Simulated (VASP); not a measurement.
# Na3Ga4Si8O24 (a cell with a defect) (V_Na) in VASP: further runs

The runs below take Na3Ga4Si8O24 (a cell with a defect) (V_Na) through single point, with PBEsol.

Program: VASP 6.6.1. These are calculated values, not measurements. Logs are shortened: lines on timing, memory, paths and dates and some standing lists are left out, and cuts for length are marked.

## Step 1: The cell of the first run

The cell holds a defect, 39 atoms: a = 6.483 Å, b = 6.483 Å, c = 10.578 Å, α = 103.02°, β = 103.02°, γ = 84.49°.

## Step 2: Single point, PBEsol, collinear spin

INCAR reads:

```
SYSTEM = Na3Ga4Si8O24
  PREC = Accurate
  ENCUT = 520
  EDIFF = 1E-6
  ISMEAR = -1
  SIGMA = 0.01
  LREAL = Auto
  LASPH = .True.
  NELM = 150
  ALGO = Normal
  ISIF = 2
  LWAVE = .False.
  LCHARG = .False.
  ISPIN = 2
  MAGMOM = 0 0 0 0 0 0 0 0 0 0 0 0 0 0 0 0.02 0.02 0 0 0.02 0.12 0.02 0.02 0.02 0.02 0.01 0.01 0.02 0.02 0.04 0.04 0.12 0.02 0.13 0.13 0.02 0.02 0.01 0.01
  LORBIT = 11
  NUPDOWN = 1.0
  GGA = PS
  NBANDS = 154
```

KPOINTS reads:

```
Automatic mesh
0
Gamma
  1 1 1
  0 0 0
```

POSCAR reads:

```
Na3Ga4Si8O24
1.0
    4.7994392900     -4.3589681300      0.0080731500
    4.7994392900      4.3589681300      0.0080731500
   -3.2362660700      0.0000000000     10.0712826200
Na Ga Si O
3 4 8 24
Direct
    0.2997035870      0.7016238900      0.1236957090
    0.6996309938      0.3016727870      0.3741021465
    0.6996054004      0.3015947288      0.8733413605
    0.9030490349      0.0982744615      0.1237259324
    0.1000801899      0.9040531191      0.3765914279
    0.9089724768      0.0923560575      0.6236969770
    0.0972509815      0.9012189429      0.8708133460
    0.1997910264      0.3828650983      0.3622719104
    0.8017317901      0.6199746425      0.1359338146
    0.6178569594      0.8026370285      0.3845860707
    0.3813173723      0.1996092710      0.1114762806
    0.1986522894      0.3834356193      0.8628039376
    0.7942239938      0.6232460119      0.6355580626
    0.6184472608      0.8015096387      0.8851562098
    0.3780791739      0.2070768078      0.6118539355
    0.6426954308      0.6552306101      0.4940582047
    0.3437084967      0.3623879488      0.2501316052
    0.3601555454      0.3474537412      0.0019049636
    0.6538472330      0.6411427421      0.2454869821
    0.3810922330      0.9014517848      0.3491889168
    0.0877731216      0.6155855086      0.3881110123
    0.6179729721      0.1006562969      0.1481312623
    0.9007118874      0.3833267668      0.0992812869
    0.9677618783      0.8131732104      0.1831545114
    0.1881486638      0.0335466988      0.0642608427
    0.0334554779      0.1896935247      0.3144809793
    0.8102645719      0.9693017810      0.4321040521
    0.6389357361      0.6575685608      0.9972817625
    0.3460866659      0.3586063008      0.7533510381
    0.3633464704      0.3466761774      0.4990019159
    0.6546138763      0.6379837626      0.7484065361
    0.3857244257      0.9135315627      0.8593035257
    0.0998325014      0.6201983187      0.8982148859
    0.6180126206      0.1088868956      0.6438007780
    0.8924902796      0.3833348226      0.6036096477
    0.9582761289      0.8170649532      0.6842890649
    0.1842679971      0.0430151813      0.5631193628
    0.0319772721      0.1910483372      0.8152876139
    0.8116271475      0.9678324369      0.9329583079
```

Potentials or basis: VASP PAW PBE potentials, release 64 (Na_pv, Ga_d, Si, O).

Command:

```sh
$ cat potpaw_PBE.64/Na_pv/POTCAR potpaw_PBE.64/Ga_d/POTCAR potpaw_PBE.64/Si/POTCAR potpaw_PBE.64/O/POTCAR > POTCAR
$ mpirun -np 1 vasp_gam > vasp.out
```

OUTCAR:

```text
SYSTEM = Na3Ga4Si8O24
   PREC = Accurate
   ENCUT = 520
   EDIFF = 1E-6
   ISMEAR = -1
   LREAL = Auto
   LASPH = .True.
   NELM = 150
   ISIF = 2
   ISPIN = 2
   LORBIT = 11
   NUPDOWN = 1.0
   GGA = PS

 ion  position               nearest neighbor table
   1  0.300  0.702  0.124-  25 2.38  24 2.38
   2  0.700  0.302  0.374-  27 2.37
   3  0.700  0.302  0.873-  38 2.37
   4  0.903  0.098  0.124-  22 1.92  23 1.92  26 1.98  39 1.98  24 2.06  25 2.06
   5  0.100  0.904  0.377-  20 1.91  21 1.91  37 1.95  24 2.01  27 2.07  26 2.08
   6  0.909  0.092  0.624-  34 1.94  35 1.94  38 1.98  27 1.98  37 2.00  36 2.00
   7  0.097  0.901  0.871-  33 1.91  32 1.91  36 1.95  25 2.01  38 2.07  39 2.08
   8  0.200  0.383  0.362-  21 1.60  30 1.64  17 1.64  26 1.65  15 3.06  11 3.09
   9  0.802  0.620  0.136-  23 1.60  19 1.64  24 1.65  28 1.65  10 3.08  14 3.09
  10  0.618  0.803  0.385-  20 1.60  16 1.63  27 1.65  19 1.65  13 3.08   9 3.08
  11  0.381  0.200  0.111-  22 1.60  18 1.64  25 1.65  17 1.65  12 3.08   8 3.09
  12  0.199  0.383  0.863-  33 1.60  29 1.63  38 1.65  18 1.65  15 3.08  11 3.08
  13  0.794  0.623  0.636-  35 1.62  31 1.63  16 1.64  36 1.64  14 3.06  10 3.08
  14  0.618  0.802  0.885-  32 1.60  31 1.64  28 1.64  39 1.65  13 3.06   9 3.09
  15  0.378  0.207  0.612-  34 1.62  30 1.63  29 1.64  37 1.64   8 3.06  12 3.08
  16  0.643  0.655  0.494-  10 1.63  13 1.64
  17  0.344  0.362  0.250-   8 1.64  11 1.65
  18  0.360  0.347  0.002-  11 1.64  12 1.65
  19  0.654  0.641  0.245-   9 1.64  10 1.65
  20  0.381  0.901  0.349-  10 1.60   5 1.91
[... 5 lines left out ...]
  26  0.033  0.190  0.314-   8 1.65   4 1.98   5 2.08
  27  0.810  0.969  0.432-  10 1.65   6 1.98   5 2.07   2 2.37
  28  0.639  0.658  0.997-  14 1.64   9 1.65
  29  0.346  0.359  0.753-  12 1.63  15 1.64
  30  0.363  0.347  0.499-  15 1.63   8 1.64
  31  0.655  0.638  0.748-  13 1.63  14 1.64
  32  0.386  0.914  0.859-  14 1.60   7 1.91
  33  0.100  0.620  0.898-  12 1.60   7 1.91
  34  0.618  0.109  0.644-  15 1.62   6 1.94
  35  0.892  0.383  0.604-  13 1.62   6 1.94
  36  0.958  0.817  0.684-  13 1.64   7 1.95   6 2.00
  37  0.184  0.043  0.563-  15 1.64   5 1.95   6 2.00
  38  0.032  0.191  0.815-  12 1.65   6 1.98   7 2.07   3 2.37
  39  0.812  0.968  0.933-  14 1.65   4 1.98   7 2.08

  LATTYP: Found a base centered monoclinic cell.
 ALAT       =     9.5988921599
 B/A-ratio  =     0.9082231694
 C/A-ratio  =     1.1020517464
 COS(beta)  =    -0.3043274498

  Lattice vectors:

 A1 = (   4.7994392900,  -4.3589681300,   0.0080731500)
 A2 = (   4.7994392900,   4.3589681300,   0.0080731500)
 A3 = (  -3.2362660700,   0.0000000000,  10.0712826200)

Analysis of symmetry for initial positions (statically):
=====================================================================
 Subroutine PRICEL returns:
 Original cell was already a primitive cell.

 Routine SETGRP: Setting up the symmetry group for a
 base centered monoclinic supercell.

 Subroutine GETGRP returns: Found  1 space group operations
 (whereof  1 operations were pure point group operations)
 out of a pool of  4 trial point group operations.

The static configuration has the point symmetry C_1 .

Analysis of symmetry for dynamics (positions and initial velocities):
=====================================================================
 Subroutine PRICEL returns:
 Original cell was already a primitive cell.

 Routine SETGRP: Setting up the symmetry group for a
 base centered monoclinic supercell.

 Subroutine GETGRP returns: Found  1 space group operations
 (whereof  1 operations were pure point group operations)
 out of a pool of  4 trial point group operations.

The dynamic configuration has the point symmetry C_1 .

Analysis of structural, dynamic, and magnetic symmetry:
=====================================================================
 Subroutine PRICEL returns:
 Original cell was already a primitive cell.

 Routine SETGRP: Setting up the symmetry group for a
 base centered monoclinic supercell.

 Subroutine GETGRP returns: Found  1 space group operations
 (whereof  1 operations were pure point group operations)
 out of a pool of  4 trial point group operations.

The overall configuration has the point symmetry C_1 .

 Subroutine INISYM returns: Found  1 space group operations
 (whereof  1 operations are pure point group operations),
 and found     1 'primitive' translations

----------------------------------------------------------------------------------------

                                     Primitive cell

  volume of cell :     421.6224

  direct lattice vectors                    reciprocal lattice vectors
[... 124 lines left out ...]
   ions per type =               3   4   8  24
   NGX,Y,Z   is equivalent  to a cutoff of  12.31, 12.31, 12.57 a.u.
   NGXF,Y,Z  is equivalent  to a cutoff of  24.62, 24.62, 25.14 a.u.
 SYSTEM =  Na3Ga4Si8O24
   PREC   = accura    normal or accurate (medium, high low for compatibility)
   ISTART =      0    job   : 0-new  1-cont  2-samecut
   ICHARG =      2    charge: 1-file 2-atom 10-const
   ISPIN  =      2    spin polarized calculation?
   LNONCOLLINEAR =      F non collinear calculations
   LSORBIT =      F    spin-orbit coupling
   LASPH  =      T    aspherical Exc in radial PAW
   ENCUT  =  520.0 eV  38.22 Ry    6.18 a.u.  12.05 12.05 19.67*2*pi/ulx,y,z
   NELM   =    150;   NELMIN=  2; NELMDL= -5     # of ELM steps
   EDIFF  = 0.1E-05   stopping-criterion for ELM
   LREAL  =      T    real-space projection
   EDIFFG = 0.1E-04   stopping-criterion for IOM
   NSW    =      0    number of steps for IOM
   IBRION =     -1    ionic relax: 0-MD 1-quasi-New 2-CG
   NFREE  =      0    steps in history (QN), initial steepest desc. (CG)
   ISIF   =      2    stress and relaxation
   ISYM   =      2    0-nonsym 1-usesym 2-fastsym
   POTIM  = 0.5000    time-step for ionic-motion
   TEBEG  =    0.0;   TEEND  =   0.0 temperature during run
   PSTRESS=    0.0 pullay stress
   NELECT =     249.0000    total number of electrons
   NUPDOWN=       1.0000    fix difference up-down
   EMIN   =  10.00;   EMAX   =-10.00  energy-range for DOS
   EFERMI =   0.00;   METHOD = LEGACY
   ISMEAR =    -1;   SIGMA  =   0.01  broadening in eV -4-tet -1-fermi 0-gaus
   EFERMI_NEDOS =   21; number of points for ismear=-14 and -15
   IALGO  =     38    algorithm
   IMIX   =      4    mixing-type and parameters
     AMIX     =   0.40;   BMIX     =  1.00
     AMIX_MAG =   1.60;   BMIX_MAG =  1.00
  volume/ion in A,a.u.               =      10.81        72.96
  Fermi-wavevector in a.u.,A,eV,Ry     =   1.373515  2.595567 25.667981  1.886543
  Thomas-Fermi vector in A             =   2.499025
   LORBIT       =     11    0 simple, 1 ext, 2 COOP (PROOUT), +10 PAW based schemes
   GGA     = PS    functional components
   LHFCALC =     F    Hartree Fock is set to
   AEXX    =    0.0000 exact exchange contribution
   IVDW    =     0    specifies the selected vdW correction
   LEPSILON=     F    determine dielectric tensor
   LRPA    =     F    only Hartree local field effects (RPA)
 spin polarized calculation
  energy-cutoff  :      520.00
  volume of cell :      421.62
 maximum number of plane-waves:      5676
   NGX = 25   NGY = 25   NGZ = 39

 number of electron     249.0000022 magnetization       1.0000010

 Free energy of the ion-electron system (eV)
  ---------------------------------------------------
  ext. energy  EPLUGINS =         0.00000000
  ---------------------------------------------------
  free energy    TOTEN  =      -283.70939702 eV

  energy without entropy =     -283.70637942  energy(sigma->0) =     -283.70788822

 E-fermi :   2.6440     XC(G=0): -10.7147

 val. band max:        2.6107966814   @ k =   0.0000   0.0000   0.0000
 cond. band min:       2.6772888648   @ k =   0.0000   0.0000   0.0000
 fundamental gap:      0.0664921834
 Fermi energy:         2.8219176841

 spin component 1

 k-point     1 :       0.0000    0.0000    0.0000
  band No.  band energies     occupation
      1     -17.6751      1.00000
      2     -17.6720      1.00000
      3     -17.6662      1.00000
      4     -17.6584      1.00000
      5     -17.6543      1.00000
      6     -17.6494      1.00000
[... 128 lines left out ...]
    135      11.7669      0.00000
    136      11.8011      0.00000
 Fermi energy:         2.6440436910

 spin component 2

 k-point     1 :       0.0000    0.0000    0.0000
  band No.  band energies     occupation
      1     -17.6734      1.00000
      2     -17.6714      1.00000
      3     -17.6661      1.00000
      4     -17.6580      1.00000
      5     -17.6538      1.00000
      6     -17.6490      1.00000
[... 128 lines left out ...]
    135      11.7917      0.00000
    136      11.8115      0.00000
 [bands above 136 left out]

------------------------ aborting loop because EDIFF is reached ----------------------------------------

  FORCE on cell =-STRESS in cart. coord.  units (eV):
  Direction    XX          YY          ZZ          XY          YZ          ZX
  --------------------------------------------------------------------------------------
  -------------------------------------------------------------------------------------
  Total        3.2804720      3.3410222      1.0272414      0.0096004     -0.0079190     -0.6814404
  in kB       12.4658890     12.6959817      3.9035472      0.0364820     -0.0300924     -2.5894933
  external PRESSURE =       9.6884727 kB  Pullay stress =       0.0000000 kB

 VOLUME and BASIS-vectors are now :
 -----------------------------------------------------------------------------
  energy-cutoff  :      520.00
  volume of cell :      421.62
      direct lattice vectors                 reciprocal lattice vectors
     4.799439290 -4.358968130  0.008073150     0.104122556 -0.114706046  0.033458330
     4.799439290  4.358968130  0.008073150     0.104122556  0.114706046  0.033458330
    -3.236266070  0.000000000 10.071282620    -0.000166929  0.000000000  0.099238579

 POSITION                                       TOTAL-FORCE (eV/Angst)
 -----------------------------------------------------------------------------------
      4.40550      1.75196      1.25386        -0.000329     -0.001420     -0.000306
      3.59500     -1.73469      3.77577        -0.004362      0.002579     -0.000078
      1.97883     -1.73492      8.80375         0.004615      0.002674     -0.001061
      4.40538     -3.50799      1.25416        -0.000934      0.007837     -0.000326
      3.60053      3.50449      3.80087        -0.000864     -0.014502     -0.006464
      2.78737     -3.55960      6.28951        -0.001982      0.013673      0.001360
[... 31 lines left out ...]
     -1.56809      0.69339      8.21279        -0.050393     -0.006262     -0.012931
      5.52111      0.68089      9.41045         0.045746     -0.003507      0.005762
 -----------------------------------------------------------------------------------
    total drift:                               -0.001917     -0.012203     -0.003036

  FREE ENERGIE OF THE ION-ELECTRON SYSTEM (eV)
  ---------------------------------------------------
  free  energy   TOTEN  =      -283.7093970178 eV

  energy  without entropy=     -283.7063794203  energy(sigma->0) =     -283.70788822

 total charge

# of ion       s       p       d       tot
------------------------------------------
    1        0.049   5.996   0.000   6.045
    2        0.048   5.995   0.000   6.043
    3        0.048   5.995   0.000   6.043
    4        0.615   0.748  10.255  11.619
    5        0.612   0.752  10.256  11.620
    6        0.614   0.753  10.267  11.634
[... 31 lines left out ...]
   38        1.550   3.576   0.000   5.126
   39        1.550   3.575   0.000   5.124
--------------------------------------------------
tot         45.010 115.403  41.035 201.448

 magnetization (x)

# of ion       s       p       d       tot
------------------------------------------
    1       -0.000  -0.000   0.000  -0.000
    2       -0.000  -0.000   0.000  -0.000
    3       -0.000  -0.000   0.000  -0.000
    4       -0.001  -0.000   0.000  -0.001
    5       -0.001  -0.001   0.000  -0.002
    6       -0.002   0.000  -0.000  -0.002
[... 31 lines left out ...]
   38       -0.000   0.009   0.000   0.008
   39        0.000   0.006   0.000   0.006
--------------------------------------------------
tot          0.003   0.833   0.000   0.837
```

Wall time 7.9 min (1 thread of Intel Xeon Platinum 8375C at 2.90GHz (Ice Lake), shared host); peak memory 0.58 GiB.

What came out:

- Free energy: -283.7094 eV
- Pressure: 1.0 GPa
- Largest force: 0.108 eV/Å
- Net moment: 1.00 μB per cell
- Site moments: Na -0.00; Ga -0.00; Si -0.00; O +0.02, +0.01, +0.00, +0.12, +0.03, +0.04, +0.13 μB
- Valence electrons inside the program's atomic spheres: Na 6.04; Ga 11.62, 11.63; Si 1.66, 1.65; O 5.22, 5.21, 5.13, 5.10, 5.12, 5.20

Forces in eV/Å, atoms in the order of the input:
```
Na   0.000 -0.001  0.000
Na  -0.004  0.003  0.000
Na   0.005  0.003 -0.001
Ga  -0.001  0.008  0.000
Ga  -0.001 -0.015 -0.006
Ga  -0.002  0.014  0.001
Ga  -0.002 -0.016  0.008
Si   0.039 -0.022  0.008
Si  -0.020  0.027 -0.013
Si  -0.017 -0.025 -0.020
Si   0.020  0.028  0.011
Si   0.019 -0.025  0.020
Si  -0.033  0.016 -0.015
Si  -0.036 -0.023 -0.010
Si   0.037  0.015  0.013
O   -0.011 -0.003  0.004
O    0.009  0.002 -0.001
O    0.015 -0.001 -0.007
O   -0.017 -0.002  0.006
O   -0.041  0.096 -0.012
O    0.031  0.101  0.008
O    0.043 -0.099  0.010
O   -0.044 -0.096 -0.007
O    0.050  0.006  0.015
O   -0.049  0.006 -0.014
O   -0.044 -0.006 -0.005
O    0.051 -0.001  0.012
O   -0.005  0.002  0.000
O    0.014 -0.006 -0.009
O    0.008 -0.001  0.005
O   -0.013 -0.002 -0.003
O   -0.033  0.100 -0.007
O    0.041  0.097  0.012
O    0.035 -0.096  0.018
O   -0.038 -0.093 -0.018
O    0.050  0.011  0.014
O   -0.051  0.007 -0.011
O   -0.050 -0.006 -0.013
O    0.046 -0.004  0.006
```

Stress tensor (GPa, compression positive):
```
 1.25  0.00 -0.26
 0.00  1.27  0.00
-0.26  0.00  0.39
```

Caveat: the k points lie up to 1.00 Å⁻¹ apart; the PAW data sets were made with another functional, which shifts forces and pressure a little; the total moment is fixed, so each spin has its own Fermi level.

(Part 1 of 2 ends here.)
